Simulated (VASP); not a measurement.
# RbCl: thermal expansion, part 2 of 2

Wanted: volume, bulk modulus and heat capacity of RbCl against temperature. The start is a cell from a database of measured crystal structures.

VASP 6.6.1; PBEsol; plane waves and PAW (Rb_sv, Cl).

So far. Step 10 (Static energy at fixed volume, volume scale 0.98): Little changed from the start: no atom moved by 0.005 Å and no cell edge by 0.1 %.

The database entry behind the starting cell differs from later determinations by our own check (about 0.5 % short), so it need not match the best structure at ambient conditions.

## (11) Force constants in the supercell, volume scale 0.98

System of this step: RbCl. The cell holds 54 atoms: 27 Rb and 27 Cl. Its edges and angles: a = 13.797 Å, b = 13.797 Å, c = 13.797 Å, α = 60.0°, β = 60.0°, γ = 60.0°. It derives from RbCl, repeated 3×3×3.

The input, INCAR:

```
SYSTEM = RbCl
PREC = Accurate
ENCUT = 400
EDIFF = 1E-07
NELM = 100
ISMEAR = 0
SIGMA = 0.05
LREAL = .FALSE.
ALGO = Normal
GGA = PS
NBANDS = 264
LWAVE = .FALSE.
LCHARG = .FALSE.
KPAR = 4
IBRION = 6
NSW = 1
NFREE = 2
POTIM = 0.015
ISIF = 0
ADDGRID = .TRUE.
```

The input, POSCAR:

```
RbCl
1.0
    0.0000000000      9.7560785508      9.7560785508
    9.7560785508      0.0000000000      9.7560785508
    9.7560785508      9.7560785508      0.0000000000
Rb Cl
27 27
Direct
    0.0000000000      0.0000000000      0.0000000000
    0.0000000000      0.0000000000      0.3333333333
    0.0000000000      0.0000000000      0.6666666667
    0.0000000000      0.3333333333      0.0000000000
    0.0000000000      0.3333333333      0.3333333333
    0.0000000000      0.3333333333      0.6666666667
    0.0000000000      0.6666666667      0.0000000000
    0.0000000000      0.6666666667      0.3333333333
    0.0000000000      0.6666666667      0.6666666667
    0.3333333333      0.0000000000      0.0000000000
    0.3333333333      0.0000000000      0.3333333333
    0.3333333333      0.0000000000      0.6666666667
    0.3333333333      0.3333333333      0.0000000000
    0.3333333333      0.3333333333      0.3333333333
    0.3333333333      0.3333333333      0.6666666667
    0.3333333333      0.6666666667      0.0000000000
    0.3333333333      0.6666666667      0.3333333333
    0.3333333333      0.6666666667      0.6666666667
    0.6666666667      0.0000000000      0.0000000000
    0.6666666667      0.0000000000      0.3333333333
    0.6666666667      0.0000000000      0.6666666667
    0.6666666667      0.3333333333      0.0000000000
    0.6666666667      0.3333333333      0.3333333333
    0.6666666667      0.3333333333      0.6666666667
    0.6666666667      0.6666666667      0.0000000000
    0.6666666667      0.6666666667      0.3333333333
    0.6666666667      0.6666666667      0.6666666667
    0.1666666667      0.1666666667      0.1666666667
    0.1666666667      0.1666666667      0.5000000000
    0.1666666667      0.1666666667      0.8333333333
    0.1666666667      0.5000000000      0.1666666667
    0.1666666667      0.5000000000      0.5000000000
    0.1666666667      0.5000000000      0.8333333333
    0.1666666667      0.8333333333      0.1666666667
    0.1666666667      0.8333333333      0.5000000000
    0.1666666667      0.8333333333      0.8333333333
    0.5000000000      0.1666666667      0.1666666667
    0.5000000000      0.1666666667      0.5000000000
    0.5000000000      0.1666666667      0.8333333333
    0.5000000000      0.5000000000      0.1666666667
    0.5000000000      0.5000000000      0.5000000000
    0.5000000000      0.5000000000      0.8333333333
    0.5000000000      0.8333333333      0.1666666667
    0.5000000000      0.8333333333      0.5000000000
    0.5000000000      0.8333333333      0.8333333333
    0.8333333333      0.1666666667      0.1666666667
    0.8333333333      0.1666666667      0.5000000000
    0.8333333333      0.1666666667      0.8333333333
    0.8333333333      0.5000000000      0.1666666667
    0.8333333333      0.5000000000      0.5000000000
    0.8333333333      0.5000000000      0.8333333333
    0.8333333333      0.8333333333      0.1666666667
    0.8333333333      0.8333333333      0.5000000000
    0.8333333333      0.8333333333      0.8333333333
```

The input, KPOINTS:

```
Automatic mesh
0
Gamma
2 2 2
0 0 0
```

Potentials, in the order of the species: Rb_sv and Cl (PBE family, release 64).

On the command line:

```console
> mpirun -np 12 vasp_std
```

The job ended after 21 min (12 MPI ranks of Intel Xeon 6975P-C (Granite Rapids), shared host; peak memory 19 GiB; 4.2 h of CPU time).

The vibrational free energy by temperature:

| temperature (K) | vibrational free energy (meV/atom) |
| --- | --- |
| 0 | 17.5 |
| 40 | 16.6 |
| 80 | 11.7 |
| 120 | 2.77 |
| 160 | -9.27 |
| 200 | -23.7 |
| 240 | -40.2 |
| 280 | -58.4 |
| 320 | -77.9 |
| 360 | -98.8 |
| 400 | -121 |
| 440 | -144 |
| 480 | -168 |
| 520 | -193 |

## (12) Static energy at fixed volume, volume scale 1.06

System of this step: RbCl. Symmetry: Fm-3m, No. 225, cubic system. Conventional cell: a = 6.676 Å, b = 6.676 Å, c = 6.676 Å, α = 90.00°, β = 90.00°, γ = 90.00°. Rb has 6 Cl at 3.34 Å nearest. Nearest to Cl lie 6 Rb at 3.34 Å. Farther neighbours and most contacts between anions are not listed.

The input, INCAR:

```
SYSTEM = RbCl
PREC = Accurate
ENCUT = 400
EDIFF = 1E-08
NELM = 100
ISMEAR = 0
SIGMA = 0.05
LREAL = .FALSE.
ALGO = Normal
GGA = PS
NBANDS = 14
LORBIT = 11
LWAVE = .FALSE.
LCHARG = .FALSE.
KPAR = 12
IBRION = 2
NSW = 30
ISIF = 4
EDIFFG = -0.002
```

The input, POSCAR:

```
RbCl
1.0
    0.0000000000      3.3382123806      3.3382123806
    3.3382123806      0.0000000000      3.3382123806
    3.3382123806      3.3382123806      0.0000000000
Rb Cl
1 1
Direct
    0.0000000000      0.0000000000      0.0000000000
    0.5000000000      0.5000000000      0.5000000000
```

The input, KPOINTS:

```
Automatic mesh
0
Gamma
9 9 9
0 0 0
```

On the command line:

```console
> mpirun -np 12 vasp_std
```

Run time: 3.8 s. Hardware: 12 MPI ranks; peak memory 2.3 GiB; 37 s of CPU time.

## (13) Force constants in the supercell, volume scale 1.06

System of this step: RbCl. The cell holds 54 atoms: 27 Rb and 27 Cl. Its edges and angles: a = 14.163 Å, b = 14.163 Å, c = 14.163 Å, α = 60.0°, β = 60.0°, γ = 60.0°. It derives from RbCl, repeated 3×3×3.

The input, INCAR:

```
SYSTEM = RbCl
PREC = Accurate
ENCUT = 400
EDIFF = 1E-07
NELM = 100
ISMEAR = 0
SIGMA = 0.05
LREAL = .FALSE.
ALGO = Normal
GGA = PS
NBANDS = 264
LWAVE = .FALSE.
LCHARG = .FALSE.
KPAR = 4
IBRION = 6
NSW = 1
NFREE = 2
POTIM = 0.015
ISIF = 0
ADDGRID = .TRUE.
```

The input, POSCAR:

```
RbCl
1.0
    0.0000000000     10.0146371418     10.0146371418
   10.0146371418      0.0000000000     10.0146371418
   10.0146371418     10.0146371418      0.0000000000
Rb Cl
27 27
Direct
    0.0000000000      0.0000000000      0.0000000000
    0.0000000000      0.0000000000      0.3333333333
    0.0000000000      0.0000000000      0.6666666667
    0.0000000000      0.3333333333      0.0000000000
    0.0000000000      0.3333333333      0.3333333333
    0.0000000000      0.3333333333      0.6666666667
    0.0000000000      0.6666666667      0.0000000000
    0.0000000000      0.6666666667      0.3333333333
    0.0000000000      0.6666666667      0.6666666667
    0.3333333333      0.0000000000      0.0000000000
    0.3333333333      0.0000000000      0.3333333333
    0.3333333333      0.0000000000      0.6666666667
    0.3333333333      0.3333333333      0.0000000000
    0.3333333333      0.3333333333      0.3333333333
    0.3333333333      0.3333333333      0.6666666667
    0.3333333333      0.6666666667      0.0000000000
    0.3333333333      0.6666666667      0.3333333333
    0.3333333333      0.6666666667      0.6666666667
    0.6666666667      0.0000000000      0.0000000000
    0.6666666667      0.0000000000      0.3333333333
    0.6666666667      0.0000000000      0.6666666667
    0.6666666667      0.3333333333      0.0000000000
    0.6666666667      0.3333333333      0.3333333333
    0.6666666667      0.3333333333      0.6666666667
    0.6666666667      0.6666666667      0.0000000000
    0.6666666667      0.6666666667      0.3333333333
    0.6666666667      0.6666666667      0.6666666667
    0.1666666667      0.1666666667      0.1666666667
    0.1666666667      0.1666666667      0.5000000000
    0.1666666667      0.1666666667      0.8333333333
    0.1666666667      0.5000000000      0.1666666667
    0.1666666667      0.5000000000      0.5000000000
    0.1666666667      0.5000000000      0.8333333333
    0.1666666667      0.8333333333      0.1666666667
    0.1666666667      0.8333333333      0.5000000000
    0.1666666667      0.8333333333      0.8333333333
    0.5000000000      0.1666666667      0.1666666667
    0.5000000000      0.1666666667      0.5000000000
    0.5000000000      0.1666666667      0.8333333333
    0.5000000000      0.5000000000      0.1666666667
    0.5000000000      0.5000000000      0.5000000000
    0.5000000000      0.5000000000      0.8333333333
    0.5000000000      0.8333333333      0.1666666667
    0.5000000000      0.8333333333      0.5000000000
    0.5000000000      0.8333333333      0.8333333333
    0.8333333333      0.1666666667      0.1666666667
    0.8333333333      0.1666666667      0.5000000000
    0.8333333333      0.1666666667      0.8333333333
    0.8333333333      0.5000000000      0.1666666667
    0.8333333333      0.5000000000      0.5000000000
    0.8333333333      0.5000000000      0.8333333333
    0.8333333333      0.8333333333      0.1666666667
    0.8333333333      0.8333333333      0.5000000000
    0.8333333333      0.8333333333      0.8333333333
```

The input, KPOINTS:

```
Automatic mesh
0
Gamma
2 2 2
0 0 0
```

On the command line:

```console
> mpirun -np 12 vasp_std
```

It took 23 min on 12 MPI ranks; peak memory 23 GiB; 4.6 h of CPU time.

Table of vibrational free energy by temperature:

```
temperature (K)  vibrational free energy (meV/atom)
              0                                15.0
             40                                14.0
             80                                8.18
            120                               -1.96
            160                               -15.3
            200                               -31.1
            240                               -48.9
            280                               -68.5
            320                               -89.4
            360                                -112
            400                                -135
            440                                -160
            480                                -185
            520                                -211
```

## (14) Static energy at fixed volume, volume scale 1.08

System of this step: RbCl. The structure is cubic, space group Fm-3m (No. 225). Conventional cell: a = 6.718 Å, b = 6.718 Å, c = 6.718 Å, α = 90.00°, β = 90.00°, γ = 90.00°. Nearest to Rb lie 6 Cl at 3.36 Å. Nearest to Cl lie 6 Rb at 3.36 Å. Farther neighbours and most contacts between anions are not listed.

The input, INCAR:

```
SYSTEM = RbCl
PREC = Accurate
ENCUT = 400
EDIFF = 1E-08
NELM = 100
ISMEAR = 0
SIGMA = 0.05
LREAL = .FALSE.
ALGO = Normal
GGA = PS
NBANDS = 14
LORBIT = 11
LWAVE = .FALSE.
LCHARG = .FALSE.
KPAR = 12
IBRION = 2
NSW = 30
ISIF = 4
EDIFFG = -0.002
```

The input, POSCAR:

```
RbCl
1.0
    0.0000000000      3.3590767497      3.3590767497
    3.3590767497      0.0000000000      3.3590767497
    3.3590767497      3.3590767497      0.0000000000
Rb Cl
1 1
Direct
    0.0000000000      0.0000000000      0.0000000000
    0.5000000000      0.5000000000      0.5000000000
```

The input, KPOINTS:

```
Automatic mesh
0
Gamma
9 9 9
0 0 0
```

On the command line:

```console
> mpirun -np 12 vasp_std
```

Wall time 3.2 s (12 MPI ranks); peak memory 2.4 GiB; 31 s of CPU time.

## (15) Side by side

Times are for 12 MPI ranks of Intel Xeon 6975P-C (Granite Rapids), shared host. Results by setting:

```
no.  volume scale  energy at zero smearing (eV)  pressure (GPa)   time  memory (GiB)
  1          0.98                        -6.894          0.3410  3.6 s           2.1
  2             1                        -6.896        -0.01053    4 s           2.1
  3          1.02                        -6.894         -0.3217  3.4 s           2.1
  4          1.04                        -6.890         -0.5971  3.4 s           2.3
  5          1.06                        -6.884         -0.8401  3.8 s           2.3
  6          1.08                        -6.876          -1.055  3.2 s           2.4
```

## (16) Force constants in the supercell, volume scale 1.08

System of this step: RbCl. The cell holds 54 atoms: 27 Rb and 27 Cl. Cell: a = 14.251 Å, b = 14.251 Å, c = 14.251 Å, α = 60.0°, β = 60.0°, γ = 60.0°. It derives from RbCl, repeated 3×3×3.

The input, INCAR:

```
SYSTEM = RbCl
PREC = Accurate
ENCUT = 400
EDIFF = 1E-07
NELM = 100
ISMEAR = 0
SIGMA = 0.05
LREAL = .FALSE.
ALGO = Normal
GGA = PS
NBANDS = 264
LWAVE = .FALSE.
LCHARG = .FALSE.
KPAR = 4
IBRION = 6
NSW = 1
NFREE = 2
POTIM = 0.015
ISIF = 0
ADDGRID = .TRUE.
```

The input, POSCAR:

```
RbCl
1.0
    0.0000000000     10.0772302491     10.0772302491
   10.0772302491      0.0000000000     10.0772302491
   10.0772302491     10.0772302491      0.0000000000
Rb Cl
27 27
Direct
    0.0000000000      0.0000000000      0.0000000000
    0.0000000000      0.0000000000      0.3333333333
    0.0000000000      0.0000000000      0.6666666667
    0.0000000000      0.3333333333      0.0000000000
    0.0000000000      0.3333333333      0.3333333333
    0.0000000000      0.3333333333      0.6666666667
    0.0000000000      0.6666666667      0.0000000000
    0.0000000000      0.6666666667      0.3333333333
    0.0000000000      0.6666666667      0.6666666667
    0.3333333333      0.0000000000      0.0000000000
    0.3333333333      0.0000000000      0.3333333333
    0.3333333333      0.0000000000      0.6666666667
    0.3333333333      0.3333333333      0.0000000000
    0.3333333333      0.3333333333      0.3333333333
    0.3333333333      0.3333333333      0.6666666667
    0.3333333333      0.6666666667      0.0000000000
    0.3333333333      0.6666666667      0.3333333333
    0.3333333333      0.6666666667      0.6666666667
    0.6666666667      0.0000000000      0.0000000000
    0.6666666667      0.0000000000      0.3333333333
    0.6666666667      0.0000000000      0.6666666667
    0.6666666667      0.3333333333      0.0000000000
    0.6666666667      0.3333333333      0.3333333333
    0.6666666667      0.3333333333      0.6666666667
    0.6666666667      0.6666666667      0.0000000000
    0.6666666667      0.6666666667      0.3333333333
    0.6666666667      0.6666666667      0.6666666667
    0.1666666667      0.1666666667      0.1666666667
    0.1666666667      0.1666666667      0.5000000000
    0.1666666667      0.1666666667      0.8333333333
    0.1666666667      0.5000000000      0.1666666667
    0.1666666667      0.5000000000      0.5000000000
    0.1666666667      0.5000000000      0.8333333333
    0.1666666667      0.8333333333      0.1666666667
    0.1666666667      0.8333333333      0.5000000000
    0.1666666667      0.8333333333      0.8333333333
    0.5000000000      0.1666666667      0.1666666667
    0.5000000000      0.1666666667      0.5000000000
    0.5000000000      0.1666666667      0.8333333333
    0.5000000000      0.5000000000      0.1666666667
    0.5000000000      0.5000000000      0.5000000000
    0.5000000000      0.5000000000      0.8333333333
    0.5000000000      0.8333333333      0.1666666667
    0.5000000000      0.8333333333      0.5000000000
    0.5000000000      0.8333333333      0.8333333333
    0.8333333333      0.1666666667      0.1666666667
    0.8333333333      0.1666666667      0.5000000000
    0.8333333333      0.1666666667      0.8333333333
    0.8333333333      0.5000000000      0.1666666667
    0.8333333333      0.5000000000      0.5000000000
    0.8333333333      0.5000000000      0.8333333333
    0.8333333333      0.8333333333      0.1666666667
    0.8333333333      0.8333333333      0.5000000000
    0.8333333333      0.8333333333      0.8333333333
```

The input, KPOINTS:

```
Automatic mesh
0
Gamma
2 2 2
0 0 0
```

On the command line:

```console
> mpirun -np 12 vasp_std
```

Wall time 23 min (12 MPI ranks); peak memory 23 GiB; 4.6 h of CPU time.

Vibrational free energy against temperature:

```
temperature (K)  vibrational free energy (meV/atom)
              0                                14.5
             40                                13.4
             80                                7.37
            120                               -3.05
            160                               -16.7
            200                               -32.8
            240                               -51.0
            280                               -70.8
            320                               -92.2
            360                                -115
            400                                -138
            440                                -163
            480                                -189
            520                                -215
```

## (17) Side by side

Times are for 12 MPI ranks of Intel Xeon 6975P-C (Granite Rapids), shared host. Results by setting:

```csv
no.,volume scale,free energy 300 (meV/atom),zero point energy (meV/atom),highest frequency (cm⁻¹),time,memory (GiB)
1,0.98,-67.98,17.47,155.8,21 min,19
2,1,-70.66,16.83,152.1,28 min,22
3,1.02,-73.32,16.21,148.2,22 min,22
4,1.04,-76.16,15.59,144.7,23 min,22
5,1.06,-78.78,15.04,141.6,23 min,23
6,1.08,-81.33,14.52,138.7,23 min,23
```

The runs together. Table of vibrational free energy by temperature; values in meV/atom:

```csv
temperature (K),0.98,1,1.02,1.04,1.06,1.08
0,17.5,16.8,16.2,15.6,15.0,14.5
40,16.6,15.9,15.3,14.6,14.0,13.4
80,11.7,10.8,9.93,9.01,8.18,7.37
120,2.77,1.59,0.416,-0.823,-1.96,-3.05
160,-9.27,-10.8,-12.3,-13.8,-15.3,-16.7
200,-23.7,-25.6,-27.4,-29.3,-31.1,-32.8
240,-40.2,-42.4,-44.5,-46.8,-48.9,-51.0
280,-58.4,-60.9,-63.3,-66.0,-68.5,-70.8
320,-77.9,-80.8,-83.6,-86.7,-89.4,-92.2
360,-98.8,-102,-105,-109,-112,-115
400,-121,-124,-128,-132,-135,-138
440,-144,-148,-152,-156,-160,-163
480,-168,-172,-176,-181,-185,-189
520,-193,-197,-202,-207,-211,-215
```

## (18) Thermal expansion

This step: quasi-harmonic approximation, PBEsol, no electronic free energy; plane waves and PAW (VASP 6.6.1).

At each temperature the sum of static and vibrational free energy is fitted against volume; its minimum is the volume at that temperature.

No new run; the numbers come from the runs before.

Numbers from this step:

* volume expansion 300: 144.4 1e-6/K
* volume 300: 36.61 Å³/atom
* bulk modulus 300: 13.58 GPa
* heat capacity p 300: 26.45 J/K/mol of atoms
* static volume: 35.13 Å³/atom

Volume against temperature:

```csv
temperature (K),volume (Å³/atom)
0,35.4
20,35.4
40,35.5
60,35.5
80,35.6
100,35.7
120,35.7
140,35.8
160,35.9
180,36.0
200,36.1
220,36.2
240,36.3
260,36.4
280,36.5
300,36.6
320,36.7
340,36.8
360,36.9
```

Table of volume expansion coefficient by temperature:

```csv
temperature (K),volume expansion coefficient (1e-6/K)
40,53.2
60,80.2
80,98.4
100,110
120,117
140,122
160,126
180,130
200,133
220,135
240,138
260,140
280,142
300,144
320,147
340,149
360,150
```

Table of isothermal bulk modulus by temperature:

```csv
temperature (K),isothermal bulk modulus (GPa)
0,16.1
20,16.1
40,16.0
60,15.8
80,15.7
100,15.5
120,15.3
140,15.1
160,14.9
180,14.7
200,14.5
220,14.3
240,14.2
260,14.0
280,13.8
300,13.6
320,13.4
340,13.2
360,13.0
```

The heat capacity by temperature; values in J/K/mol of atoms:

```
temperature (K)    Cp    Cv
              0     0     0
             20  3.89  3.89
             40  12.0  11.9
             60  17.3  17.2
             80  20.3  20.0
            100  22.0  21.6
            120  23.1  22.6
            140  23.9  23.2
            160  24.4  23.6
            180  24.8  23.9
            200  25.2  24.1
            220  25.5  24.2
            240  25.8  24.4
            260  26.0  24.4
            280  26.2  24.5
            300  26.4  24.6
            320  26.7  24.6
            340  26.9  24.7
            360  27.0  24.7
```

## (19) Outcome

```yaml
volume_expansion_at_300_k: 144 1e-6/K
volume_at_300_k: 36.6 Å³/atom
bulk_modulus_at_300_k: 13.6 GPa
heat_capacity_at_constant_pressure_300_k: 26.4 J/K/mol of atoms
```

**Reading.** The volume grows by 144 millionths per kelvin at 300 K, and lies 4.2 % above the static minimum there. The vibrational free energies scatter by 0.06 meV/atom about their fit near 300 K. A fit linear in ln V would give 140 millionths per kelvin and 13.9 GPa at 300 K, which shows how far the choice of fit matters. Phonon-phonon terms beyond the change with volume are left out, and the supercell is small, so the curves are least sure at high temperature.

[Lines on the potential files, build, host, timing and source positions are cut from VASP's logs without a mark.]

[Logs are printed without paths, hosts, clocks, repeated set-up lines and the standing remarks that a program may print on its own settings, such as how far it seeks lower states.]

[Hosts, paths, dates, database ids (printed as entryN), source tags and the programs' standing remarks are cut or masked in the printed files.]

[In band tables of VASP the shares of atoms and orbitals are scaled to a sum of 1 inside the atoms' spheres.]
